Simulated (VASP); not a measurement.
# RbFeCl3 (Pm-3m) in VASP: single point with PBEsol

Aim: the single point of RbFeCl3 with PBEsol.

Program: VASP 6.6.1. These are calculated values, not measurements. Logs are shortened: lines on timing, memory, paths and dates and some standing lists are left out, and cuts for length are marked.

### Step 1. The crystal as given

Symmetry: Pm-3m, No. 221, cubic system. Conventional cell: a = 4.930 Å, b = 4.930 Å, c = 4.930 Å, α = 90.00°, β = 90.00°, γ = 90.00°. Rb (site symmetry m-3m) has 12 Cl at 3.49 Å as nearest neighbours. Fe (site symmetry m-3m) has 6 Cl at 2.47 Å as nearest neighbours. Around Cl (site symmetry 4/mmm) lie 2 Fe at 2.47 Å.

The cell comes from a database or a generator and needn't be the stable form of this composition.

### Step 2. Single point, PBEsol, collinear spin, typed start

INCAR reads:

```
SYSTEM = RbFeCl3
ALGO = Normal
EDIFF = 1E-6
ENCUT = 520
GGA = PS
ISIF = 2
ISMEAR = -1
ISPIN = 2
LASPH = .True.
LCHARG = .False.
LMAXMIX = 4
LORBIT = 11
LREAL = .False.
LWAVE = .False.
MAGMOM = 0 3.5 0 0 0
NBANDS = 31
NELM = 150
PREC = Accurate
SIGMA = 0.05
```

KPOINTS reads:

```
k-points
0
Gamma
  5 5 5
  0 0 0
```

POSCAR reads:

```
RbFeCl3
1.0
    4.9301220000      0.0000000000      0.0000000000
    0.0000000000      4.9301220000      0.0000000000
    0.0000000000      0.0000000000      4.9301220000
Rb Fe Cl
1 1 3
Direct
    0.5000000000      0.5000000000      0.5000000000
    0.0000000000      0.0000000000      0.0000000000
    0.5000000000      0.0000000000      0.0000000000
    0.0000000000      0.5000000000      0.0000000000
    0.0000000000      0.0000000000      0.5000000000
```

Potentials or basis: VASP PAW PBE potentials, release 64 (Rb_sv, Fe, Cl).

Started as:

```console
$ cat potpaw_PBE.64/Rb_sv/POTCAR potpaw_PBE.64/Fe/POTCAR potpaw_PBE.64/Cl/POTCAR > POTCAR
$ mpirun -np 1 vasp_std > vasp.out
```

OUTCAR:

```text
SYSTEM = RbFeCl3
   EDIFF = 1E-6
   ENCUT = 520
   GGA = PS
   ISIF = 2
   ISMEAR = -1
   ISPIN = 2
   LASPH = .True.
   LORBIT = 11
   LREAL = .False.
   NELM = 150
   PREC = Accurate

 ion  position               nearest neighbor table
   1  0.500  0.500  0.500-   3 3.49   4 3.49   5 3.49   3 3.49   4 3.49   3 3.49   5 3.49   3 3.49
                             4 3.49   5 3.49   4 3.49   5 3.49   2 4.27   2 4.27   2 4.27   2 4.27
   2  0.000  0.000  0.000-   3 2.47   4 2.47   5 2.47   5 2.47   4 2.47   3 2.47   1 4.27   1 4.27
                             1 4.27   1 4.27   1 4.27   1 4.27   1 4.27   1 4.27
   3  0.500  0.000  0.000-   2 2.47   2 2.47   1 3.49   1 3.49   1 3.49   1 3.49
   4  0.000  0.500  0.000-   2 2.47   2 2.47   1 3.49   1 3.49   1 3.49   1 3.49
   5  0.000  0.000  0.500-   2 2.47   2 2.47   1 3.49   1 3.49   1 3.49   1 3.49

  LATTYP: Found a simple cubic cell.
 ALAT       =     4.9301220000

  Lattice vectors:

 A1 = (   4.9301220000,   0.0000000000,   0.0000000000)
 A2 = (   0.0000000000,   4.9301220000,   0.0000000000)
 A3 = (   0.0000000000,   0.0000000000,   4.9301220000)

Analysis of symmetry for initial positions (statically):
=====================================================================
 Subroutine PRICEL returns:
 Original cell was already a primitive cell.

 Routine SETGRP: Setting up the symmetry group for a
 simple cubic supercell.

 Subroutine GETGRP returns: Found 48 space group operations
 (whereof 48 operations were pure point group operations)
 out of a pool of 48 trial point group operations.

The static configuration has the point symmetry O_h .

Analysis of symmetry for dynamics (positions and initial velocities):
=====================================================================
 Subroutine PRICEL returns:
 Original cell was already a primitive cell.

 Routine SETGRP: Setting up the symmetry group for a
 simple cubic supercell.

 Subroutine GETGRP returns: Found 48 space group operations
 (whereof 48 operations were pure point group operations)
 out of a pool of 48 trial point group operations.

The dynamic configuration has the point symmetry O_h .

Analysis of structural, dynamic, and magnetic symmetry:
=====================================================================
 Subroutine PRICEL returns:
 Original cell was already a primitive cell.

 Routine SETGRP: Setting up the symmetry group for a
 simple cubic supercell.

 Subroutine GETGRP returns: Found 48 space group operations
 (whereof 48 operations were pure point group operations)
 out of a pool of 48 trial point group operations.

The overall configuration has the point symmetry O_h .

 Subroutine INISYM returns: Found 48 space group operations
 (whereof 48 operations are pure point group operations),
 and found     1 'primitive' translations

----------------------------------------------------------------------------------------

                                     Primitive cell

  volume of cell :     119.8321

  direct lattice vectors                    reciprocal lattice vectors
     4.930122000  0.000000000  0.000000000     0.202834737  0.000000000  0.000000000
     0.000000000  4.930122000  0.000000000     0.000000000  0.202834737  0.000000000
     0.000000000  0.000000000  4.930122000     0.000000000  0.000000000  0.202834737

  length of vectors
     4.930122000  4.930122000  4.930122000     0.202834737  0.202834737  0.202834737

  position of ions in fractional coordinates (direct lattice)
     0.500000000  0.500000000  0.500000000
     0.000000000  0.000000000  0.000000000
     0.500000000  0.000000000  0.000000000
     0.000000000  0.500000000  0.000000000
     0.000000000  0.000000000  0.500000000

  ion indices of the primitive-cell ions
   primitive index   ion index
                 1           1
                 2           2
                 3           3
                 4           4
                 5           5

----------------------------------------------------------------------------------------

 KPOINTS: k-points

[... 26 lines left out ...]
  0.400000  0.000000  0.000000      6.000000
  0.200000  0.200000  0.000000     12.000000
  0.400000  0.200000  0.000000     24.000000
  0.400000  0.400000  0.000000     12.000000
  0.200000  0.200000  0.200000      8.000000
  0.400000  0.200000  0.200000     24.000000
  0.400000  0.400000  0.200000     24.000000
  0.400000  0.400000  0.400000      8.000000
   k-points           NKPTS =     10   k-points in BZ     NKDIM =     10   number of bands    NBANDS=     31
   number of dos      NEDOS =    301   number of ions     NIONS =      5
   total plane-waves  NPLWV =  64000
   dimension x,y,z NGX =    40 NGY =   40 NGZ =   40
   dimension x,y,z NGXF=    80 NGYF=   80 NGZF=   80
   ions per type =               1   1   3
   NGX,Y,Z   is equivalent  to a cutoff of  13.49, 13.49, 13.49 a.u.
   NGXF,Y,Z  is equivalent  to a cutoff of  26.98, 26.98, 26.98 a.u.
 SYSTEM =  RbFeCl3
   PREC   = accura    normal or accurate (medium, high low for compatibility)
   ISTART =      0    job   : 0-new  1-cont  2-samecut
   ICHARG =      2    charge: 1-file 2-atom 10-const
   ISPIN  =      2    spin polarized calculation?
   LNONCOLLINEAR =      F non collinear calculations
   LSORBIT =      F    spin-orbit coupling
   LASPH  =      T    aspherical Exc in radial PAW
   ENCUT  =  520.0 eV  38.22 Ry    6.18 a.u.   9.17  9.17  9.17*2*pi/ulx,y,z
   NELM   =    150;   NELMIN=  2; NELMDL= -5     # of ELM steps
   EDIFF  = 0.1E-05   stopping-criterion for ELM
   LREAL  =      F    real-space projection
   EDIFFG = 0.1E-04   stopping-criterion for IOM
   NSW    =      0    number of steps for IOM
   IBRION =     -1    ionic relax: 0-MD 1-quasi-New 2-CG
   NFREE  =      0    steps in history (QN), initial steepest desc. (CG)
   ISIF   =      2    stress and relaxation
   ISYM   =      2    0-nonsym 1-usesym 2-fastsym
   POTIM  = 0.5000    time-step for ionic-motion
   TEBEG  =    0.0;   TEEND  =   0.0 temperature during run
   PSTRESS=    0.0 pullay stress
   NELECT =      38.0000    total number of electrons
   NUPDOWN=      -1.0000    fix difference up-down
   EMIN   =  10.00;   EMAX   =-10.00  energy-range for DOS
   EFERMI =   0.00;   METHOD = LEGACY
   ISMEAR =    -1;   SIGMA  =   0.05  broadening in eV -4-tet -1-fermi 0-gaus
   EFERMI_NEDOS =   21; number of points for ismear=-14 and -15
   IALGO  =     38    algorithm
   IMIX   =      4    mixing-type and parameters
     AMIX     =   0.40;   BMIX     =  1.00
     AMIX_MAG =   1.60;   BMIX_MAG =  1.00
  volume/ion in A,a.u.               =      23.97       161.73
  Fermi-wavevector in a.u.,A,eV,Ry     =   1.116379  2.109651 16.956972  1.246302
  Thomas-Fermi vector in A             =   2.252992
   LORBIT       =     11    0 simple, 1 ext, 2 COOP (PROOUT), +10 PAW based schemes
   GGA     = PS    functional components
   LHFCALC =     F    Hartree Fock is set to
   AEXX    =    0.0000 exact exchange contribution
   IVDW    =     0    specifies the selected vdW correction
   LEPSILON=     F    determine dielectric tensor
   LRPA    =     F    only Hartree local field effects (RPA)
 spin polarized calculation
  energy-cutoff  :      520.00
  volume of cell :      119.83
 maximum number of plane-waves:      3243
 NGX is ok and might be reduce to    40
   NGX = 19   NGY = 19   NGZ = 19

 number of electron      38.0000000 magnetization       3.9999818

 Free energy of the ion-electron system (eV)
  ---------------------------------------------------
  ext. energy  EPLUGINS =         0.00000000
  ---------------------------------------------------
  free energy    TOTEN  =       -21.82286145 eV

  energy without entropy =      -21.79658260  energy(sigma->0) =      -21.80972202

 E-fermi :   2.4077     XC(G=0):  -9.1141

 val. band max:        2.3649448774   @ k =   0.2000   0.2000   0.2000
 cond. band min:       2.5470972999   @ k =   0.4000   0.4000   0.0000
 fundamental gap:      0.1821524224
 Fermi energy:         2.4077347688

 spin component 1

 k-point     1 :       0.0000    0.0000    0.0000
  band No.  band energies     occupation
      1     -23.7579      1.00000
      2     -13.5947      1.00000
      3     -12.6939      1.00000
      4     -12.6939      1.00000
      5      -7.9114      1.00000
      6      -7.9114      1.00000
[... 329 lines left out ...]
     30      10.6082      0.00000
     31      11.4692      0.00000
 Fermi energy:         2.4077347688

 spin component 2

 k-point     1 :       0.0000    0.0000    0.0000
  band No.  band energies     occupation
      1     -23.7571      1.00000
      2     -13.4428      1.00000
      3     -12.5375      1.00000
      4     -12.5375      1.00000
      5      -7.9095      1.00000
      6      -7.9095      1.00000
[... 329 lines left out ...]
     30      10.7628      0.00000
     31      11.9508      0.00000

------------------------ aborting loop because EDIFF is reached ----------------------------------------

  FORCE on cell =-STRESS in cart. coord.  units (eV):
  Direction    XX          YY          ZZ          XY          YZ          ZX
  --------------------------------------------------------------------------------------
  -------------------------------------------------------------------------------------
  Total       -1.0648820     -1.0648820     -1.0648820      0.0000000      0.0000000     -0.0000000
  in kB      -14.2376743    -14.2376743    -14.2376743      0.0000000      0.0000000     -0.0000000
  external PRESSURE =     -14.2376743 kB  Pullay stress =       0.0000000 kB

 VOLUME and BASIS-vectors are now :
 -----------------------------------------------------------------------------
  energy-cutoff  :      520.00
  volume of cell :      119.83
      direct lattice vectors                 reciprocal lattice vectors
     4.930122000  0.000000000  0.000000000     0.202834737  0.000000000  0.000000000
     0.000000000  4.930122000  0.000000000     0.000000000  0.202834737  0.000000000
     0.000000000  0.000000000  4.930122000     0.000000000  0.000000000  0.202834737

 POSITION                                       TOTAL-FORCE (eV/Angst)
 -----------------------------------------------------------------------------------
      2.46506      2.46506      2.46506         0.000000      0.000000      0.000000
      0.00000      0.00000      0.00000         0.000000      0.000000      0.000000
      2.46506      0.00000      0.00000         0.000000      0.000000      0.000000
      0.00000      2.46506      0.00000         0.000000      0.000000      0.000000
      0.00000      0.00000      2.46506         0.000000      0.000000      0.000000
 -----------------------------------------------------------------------------------
    total drift:                                0.000000      0.000000     -0.000000

  FREE ENERGIE OF THE ION-ELECTRON SYSTEM (eV)
  ---------------------------------------------------
  free  energy   TOTEN  =       -21.8228614504 eV

  energy  without entropy=      -21.7965825964  energy(sigma->0) =      -21.80972202

 total charge

# of ion       s       p       d       tot
------------------------------------------
    1        1.934   5.352   0.019   7.305
    2        0.273   0.301   6.039   6.612
    3        1.583   3.518   0.000   5.101
    4        1.583   3.518   0.000   5.101
    5        1.583   3.518   0.000   5.101
--------------------------------------------------
tot          6.956  16.206   6.057  29.219

 magnetization (x)

# of ion       s       p       d       tot
------------------------------------------
    1        0.000   0.001  -0.000   0.001
    2        0.032   0.031   3.474   3.537
    3        0.009   0.087   0.000   0.096
    4        0.009   0.087   0.000   0.096
    5        0.009   0.087   0.000   0.096
--------------------------------------------------
tot          0.059   0.292   3.474   3.825
```

Wall time 77 s (1 thread of Intel Xeon Platinum 8488C (Sapphire Rapids), shared host); peak memory 0.31 GiB.

Results:

```
Free energy                                           : -21.8229 eV
Pressure                                              : -1.4 GPa
Band gap on the k mesh                                : none (metal or under the smearing width)
Net moment                                            : 4.00 μB per cell
Site moments                                          : Rb +0.00; Fe +3.54; Cl +0.10 μB
Valence electrons inside the program's atomic spheres : Rb 7.30; Fe 6.61; Cl 5.10
```

Caveat: the PAW data sets were made with another functional, which shifts forces and pressure a little; a cell with one magnetic atom can't hold antiferromagnetic order, which such compounds often take; semilocal functionals often make such compounds metallic where correlation or magnetic order opens a gap, which also shifts bond lengths. With open d or f shells a metallic result of PBEsol can be an artefact of self-interaction; +U or a hybrid may open a gap.
